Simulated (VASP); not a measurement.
# DyAs (Fm-3m) in VASP: a series of runs, part 2 of 2

VASP 6.6.1.

### 3 Single point, RPBE, collinear spin, ferromagnetic start

Input file run.py:

```python
from ase import Atoms
from ase.calculators.vasp import Vasp
from ase.dft.bandgap import bandgap

atoms = Atoms(
    ['Dy', 'As'],
    cell=[[0.0, 2.89, 2.89], [2.89, 0.0, 2.89], [2.89, 2.89, 0.0]],
    scaled_positions=[[0.0, 0.0, 0.0], [0.5, 0.5, 0.5]],
    pbc=True,
)
atoms.set_initial_magnetic_moments([5.0, 0.0])
calc = Vasp(
    directory='calc',
    xc='rpbe',
    pp='PBE',
    setups={'base': 'minimal', 'Dy': '_3', 'As': '_d'},
    prec='Accurate',
    encut=600,
    ediff=1e-07,
    ismear=0,
    sigma=0.02,
    lreal=False,
    lasph=True,
    nelm=100,
    algo='Fast',
    isif=2,
    lwave=False,
    lcharg=False,
    ispin=2,
    lorbit=11,
    lmaxmix=6,
    kpts=[8, 8, 8],
    gamma=True,
    nbands=23,
)
atoms.calc = calc

print('energy (eV):', atoms.get_potential_energy())
print('free energy (eV):', atoms.get_potential_energy(force_consistent=True))
print('forces (eV/A):')
print(atoms.get_forces())
print('stress (eV/A^3, Voigt):', atoms.get_stress())
print('Fermi level (eV):', calc.get_fermi_level())
print('moment (muB):', atoms.get_magnetic_moment())
print('site moments (muB):', atoms.get_magnetic_moments())
gap, top, bottom = bandgap(calc)
print('band gap (eV):', gap, 'from (spin, k, band)', top, 'to', bottom)
```

Potentials or basis: VASP PAW PBE potentials, release 64 (Dy_3, As_d), 4f in core.

On the command line:

```bash
$ python run.py
```

The program printed:

```text
energy (eV): -11.5429554
free energy (eV): -11.54308763
forces (eV/A):
[[-0. -0. -0.]
 [ 0.  0.  0.]]
stress (eV/A^3, Voigt): [-0.0233285 -0.0233285 -0.0233285 -0.         0.        -0.       ]
Fermi level (eV): 3.29742493
moment (muB): -9.11e-05
site moments (muB): [ 0. -0.]
band gap (eV): 0.0 from (spin, k, band) (None, None, None) to (None, None, None)
```

OUTCAR:

```text
ENCUT = 600.000000
   EDIFF = 1.00e-07
   GGA = RP
   PREC = Accurate
   ISIF = 2
   ISMEAR = 0
   ISPIN = 2
   LORBIT = 11
   NELM = 100
   LASPH = .TRUE.
   LREAL = .FALSE.

 ion  position               nearest neighbor table
   1  0.000  0.000  0.000-   2 2.89   2 2.89   2 2.89   2 2.89   2 2.89   2 2.89
   2  0.500  0.500  0.500-   1 2.89   1 2.89   1 2.89   1 2.89   1 2.89   1 2.89

  LATTYP: Found a face centered cubic cell.
 ALAT       =     5.7800000000

  Lattice vectors:

 A1 = (   0.0000000000,   2.8900000000,   2.8900000000)
 A2 = (   2.8900000000,   0.0000000000,   2.8900000000)
 A3 = (   2.8900000000,   2.8900000000,   0.0000000000)

Analysis of symmetry for initial positions (statically):
=====================================================================
 Subroutine PRICEL returns:
 Original cell was already a primitive cell.

 Routine SETGRP: Setting up the symmetry group for a
 face centered cubic supercell.

 Subroutine GETGRP returns: Found 48 space group operations
 (whereof 48 operations were pure point group operations)
 out of a pool of 48 trial point group operations.
[... 1441 lines left out ...]
     23      17.9504      0.00000

 [... further k-points ...]

------------------------ aborting loop because EDIFF is reached ----------------------------------------

  FORCE on cell =-STRESS in cart. coord.  units (eV):
  Direction    XX          YY          ZZ          XY          YZ          ZX
  --------------------------------------------------------------------------------------
  -------------------------------------------------------------------------------------
  Total        1.1261863      1.1261863      1.1261863     -0.0000000      0.0000000     -0.0000000
  in kB       37.3763842     37.3763842     37.3763842     -0.0000000      0.0000000     -0.0000000
  external PRESSURE =      37.3763842 kB  Pullay stress =       0.0000000 kB

 VOLUME and BASIS-vectors are now :
 -----------------------------------------------------------------------------
  energy-cutoff  :      600.00
  volume of cell :       48.28
      direct lattice vectors                 reciprocal lattice vectors
     0.000000000  2.890000000  2.890000000    -0.173010381  0.173010381  0.173010381
     2.890000000  0.000000000  2.890000000     0.173010381 -0.173010381  0.173010381
     2.890000000  2.890000000  0.000000000     0.173010381  0.173010381 -0.173010381

 POSITION                                       TOTAL-FORCE (eV/Angst)
 -----------------------------------------------------------------------------------
      0.00000      0.00000      0.00000        -0.000000     -0.000000     -0.000000
      2.89000      2.89000      2.89000         0.000000      0.000000      0.000000
 -----------------------------------------------------------------------------------
    total drift:                                0.000000      0.000000      0.000000

  FREE ENERGIE OF THE ION-ELECTRON SYSTEM (eV)
  ---------------------------------------------------
  free  energy   TOTEN  =       -11.5430876269 eV

  energy  without entropy=      -11.5428231634  energy(sigma->0) =      -11.54295540

 total charge

# of ion       s       p       d       tot
------------------------------------------
    1        0.290   6.578   1.168   8.036
    2        1.451   2.300  10.012  13.763
--------------------------------------------------
tot          1.741   8.878  11.180  21.799

 magnetization (x)

# of ion       s       p       d       tot
------------------------------------------
    1        0.000   0.000   0.000   0.000
    2       -0.000  -0.000  -0.000  -0.000
--------------------------------------------------
tot          0.000   0.000   0.000   0.000
```

INCAR:

```text
ENCUT = 600.000000
SIGMA = 0.020000
EDIFF = 1.00e-07
ALGO = Fast
GGA = RP
PREC = Accurate
ISIF = 2
ISMEAR = 0
ISPIN = 2
LMAXMIX = 6
LORBIT = 11
NBANDS = 23
NELM = 100
LASPH = .TRUE.
LCHARG = .FALSE.
LWAVE = .FALSE.
LREAL = .FALSE.
MAGMOM = 1*5.0000 1*0.0000
```

Run time: 1.8 min. Hardware: 1 thread of Intel Xeon Platinum 8488C (Sapphire Rapids), shared host; peak memory 0.29 GiB.

What came out:

- Free energy: -11.5431 eV
- Pressure: 3.7 GPa
- Band gap on the k mesh: none (metal or under the smearing width)
- Net moment: 0.00 μB per cell
- Valence electrons inside the program's atomic spheres: Dy 8.04; As 13.76

Caveat: the magnetic or orbital state may not be the lowest; the PAW data sets were made with another functional, which shifts forces and pressure a little; spin-orbit coupling is left out, which moves the levels of the heavy elements; the 4f electrons are frozen in the core as for a trivalent ion, so they carry no moment and show no levels. The state reached can hang on the start; a lower one may exist.

### 4 Single point, PBEsol, collinear spin, ferromagnetic start

Input file INCAR:

```
SYSTEM = DyAs
ADDGRID  = .FALSE.      
ALGO     = Normal         ! electronic algorithm
EDIFF    = 1E-8           ! SCF threshold, eV
ENCUT    = 900            ! plane-wave cutoff, eV
GGA      = PS             ! functional
ISIF     = 2              ! what is computed and relaxed
ISMEAR   = 1              ! smearing method
ISPIN    = 2              ! spin polarisation
LASPH    = .TRUE.         ! aspherical terms in the spheres
LCHARG   = .FALSE.        ! write CHGCAR
LMAXMIX  = 6              ! l up to which the mixer works
LORBIT   = 11             ! projections on sites
LREAL    = .FALSE.        ! projectors in reciprocal space
LWAVE    = .FALSE.        ! write WAVECAR
MAGMOM   = 5 0            ! initial moments
NBANDS   = 24             ! bands
NELM     = 100            ! most SCF steps
PREC     = Accurate       ! precision mode
SIGMA    = 0.1            ! smearing width, eV
```

Input file KPOINTS:

```
k-points
0
G
  19 19 19
  0 0 0
```

Input file POSCAR:

```
DyAs
1.0
    0.0000000000      2.8900000000      2.8900000000
    2.8900000000      0.0000000000      2.8900000000
    2.8900000000      2.8900000000      0.0000000000
Dy As
1 1
Direct
    0.0000000000      0.0000000000      0.0000000000
    0.5000000000      0.5000000000      0.5000000000
```

Potentials or basis: VASP PAW PBE potentials, release 64 (Dy, As).

On the command line:

```bash
$ cat potpaw_PBE.64/Dy/POTCAR potpaw_PBE.64/As/POTCAR > POTCAR
$ mpirun -np 1 vasp_std > vasp.out
```

Run time: 35 min. Hardware: 1 thread of Intel Xeon 6975P-C (Granite Rapids), shared host; peak memory 1.1 GiB.

It converged, with:

- Free energy: -16.0879 eV
- Pressure: -1.1 GPa
- Band gap on the k mesh: none (metal or under the smearing width)
- Net moment: 4.87 μB per cell
- Site moments: Dy +4.74; As +0.00 μB
- Valence electrons inside the program's atomic spheres: Dy 17.68; As 2.87

Levels at points of the mesh, in eV from the Fermi level:
Spin up:
```tsv
k point	band 13	band 14	band 15	band 16	band 17	band 18
(0.00, 0.00, 0.00)	1.11	1.11	1.11	1.90	1.90	1.90
```
Spin down:
```tsv
k point	band 6	band 7	band 8	band 9	band 10	band 11	band 12	band 13	band 14	band 15
(0.00, 0.00, 0.00)	-0.21	-0.21	-0.21	0.00	0.00	0.00	0.70	1.85	1.85	1.85
```

Caveat: the magnetic or orbital state may not be the lowest; the PAW data sets were made with another functional, which shifts forces and pressure a little; spin-orbit coupling is left out, which moves the levels of the heavy elements; without U or exact exchange the f levels are misplaced, which can shift volumes. The state reached can hang on the start; a lower one may exist.

### 5 Single point, PBEsol, collinear spin, ferromagnetic start

INCAR, as its differences from that of step 4:

```diff
@@ -3,4 +3,4 @@
 ALGO     = Normal         ! electronic algorithm
-EDIFF    = 1E-8           ! SCF threshold, eV
-ENCUT    = 900            ! plane-wave cutoff, eV
+EDIFF    = 1E-6           ! SCF threshold, eV
+ENCUT    = 220            ! plane-wave cutoff, eV
 GGA      = PS             ! functional
@@ -19,2 +19,2 @@
 PREC     = Accurate       ! precision mode
-SIGMA    = 0.1            ! smearing width, eV
+SIGMA    = 0.15           ! smearing width, eV
```

Input file KPOINTS:

```
k-points
0
G
  4 4 4
  0 0 0
```

POSCAR is that of step 4.

On the command line:

```bash
$ cat potpaw_PBE.64/Dy/POTCAR potpaw_PBE.64/As/POTCAR > POTCAR
$ mpirun -np 1 vasp_std > vasp.out
```

Run time: 27 s. Hardware: 1 thread of Intel Xeon 6975P-C (Granite Rapids), shared host; peak memory 0.14 GiB.

The run converged, but a check on its numbers failed (symmetry, net force, bounds or a known fault of this set-up), so they aren't taken as properties of the crystal.

Caveat: the k mesh is coarse (spacing up to 0.47 Å⁻¹), so the values aren't converged; the cutoff lies under the usual one of these potentials, so the numbers hold a large basis-set error; the magnetic or orbital state may not be the lowest; the PAW data sets were made with another functional, which shifts forces and pressure a little; spin-orbit coupling is left out, which moves the levels of the heavy elements; without U or exact exchange the f levels are misplaced, which can shift volumes.

### 6 Single point, PBEsol, collinear spin, ferromagnetic start

INCAR, as its differences from that of step 5:

```diff
@@ -4,3 +4,3 @@
 EDIFF    = 1E-6           ! SCF threshold, eV
-ENCUT    = 220            ! plane-wave cutoff, eV
+ENCUT    = 280            ! plane-wave cutoff, eV
 GGA      = PS             ! functional
```

KPOINTS is that of step 5.

POSCAR is that of step 5.

Potentials or basis: VASP PAW PBE potentials, release 64 (Dy, As).

On the command line:

```bash
$ cat potpaw_PBE.64/Dy/POTCAR potpaw_PBE.64/As/POTCAR > POTCAR
$ mpirun -np 1 vasp_std > vasp.out
```

It took 18 s on 1 thread of Intel Xeon 6975P-C (Granite Rapids), shared host; peak memory 0.15 GiB.

The run converged, but a check on its numbers failed (symmetry, net force, bounds or a known fault of this set-up), so they aren't taken as properties of the crystal.

Caveat: the k mesh is coarse (spacing up to 0.47 Å⁻¹), so the values aren't converged; the cutoff lies under the usual one of these potentials, so the numbers hold a large basis-set error; the magnetic or orbital state may not be the lowest; the PAW data sets were made with another functional, which shifts forces and pressure a little; spin-orbit coupling is left out, which moves the levels of the heavy elements; without U or exact exchange the f levels are misplaced, which can shift volumes.

### 7 For comparison

An earlier run on the cell as given: functional PBE; potentials or basis VASP PAW PBE potentials, release 64 (Dy, As); cutoff 520 eV; k mesh 8 × 8 × 8; occupations fermi-dirac, width 0.05 eV; collinear spin, ferromagnetic start; starting moments [5.0, 0.0] μB.

* Pressure: 2.8 GPa
* Band gap on the k mesh: none (metal or under the smearing width)
* Net moment: 4.84 μB per cell
* Site moments: Dy +4.72; As -0.01 μB
* Valence electrons inside the program's atomic spheres: Dy 17.70; As 2.88

### 8 Overview

| level | potentials or basis | k mesh | cutoff (eV) | smearing | gap on the mesh (eV) | pressure (GPa) | moment (μB) |
| --- | --- | --- | --- | --- | --- | --- | --- |
| RPBE | VASP PAW PBE potentials, release 64 (Dy_3, As_d), 4f in core | 8 × 8 × 8 | 600 | gaussian 0.02 eV | none | 3.7 | 0.00 |
| PBEsol | VASP PAW PBE potentials, release 64 (Dy, As) | 19 × 19 × 19 | 900 | methfessel-paxton 0.1 eV | none | -1.1 | 4.87 |
| PBE | VASP PAW PBE potentials, release 64 (Dy, As) | 8 × 8 × 8 | 520 | fermi-dirac 0.05 eV | none | 2.8 | 4.84 |

Alike in all rows: task single point; spin collinear, ferromagnetic start; cell as given.

Caveats: the magnetic or orbital state may not be the lowest; spin-orbit coupling is left out, which moves the levels of the heavy elements; the PAW data sets were made with another functional, which shifts forces and pressure a little (some runs); without U or exact exchange the f levels are misplaced, which can shift volumes (some runs); the 4f electrons are frozen in the core as for a trivalent ion, so they carry no moment and show no levels (some runs).

Absolute energies hang on the potentials; compare differences alone.
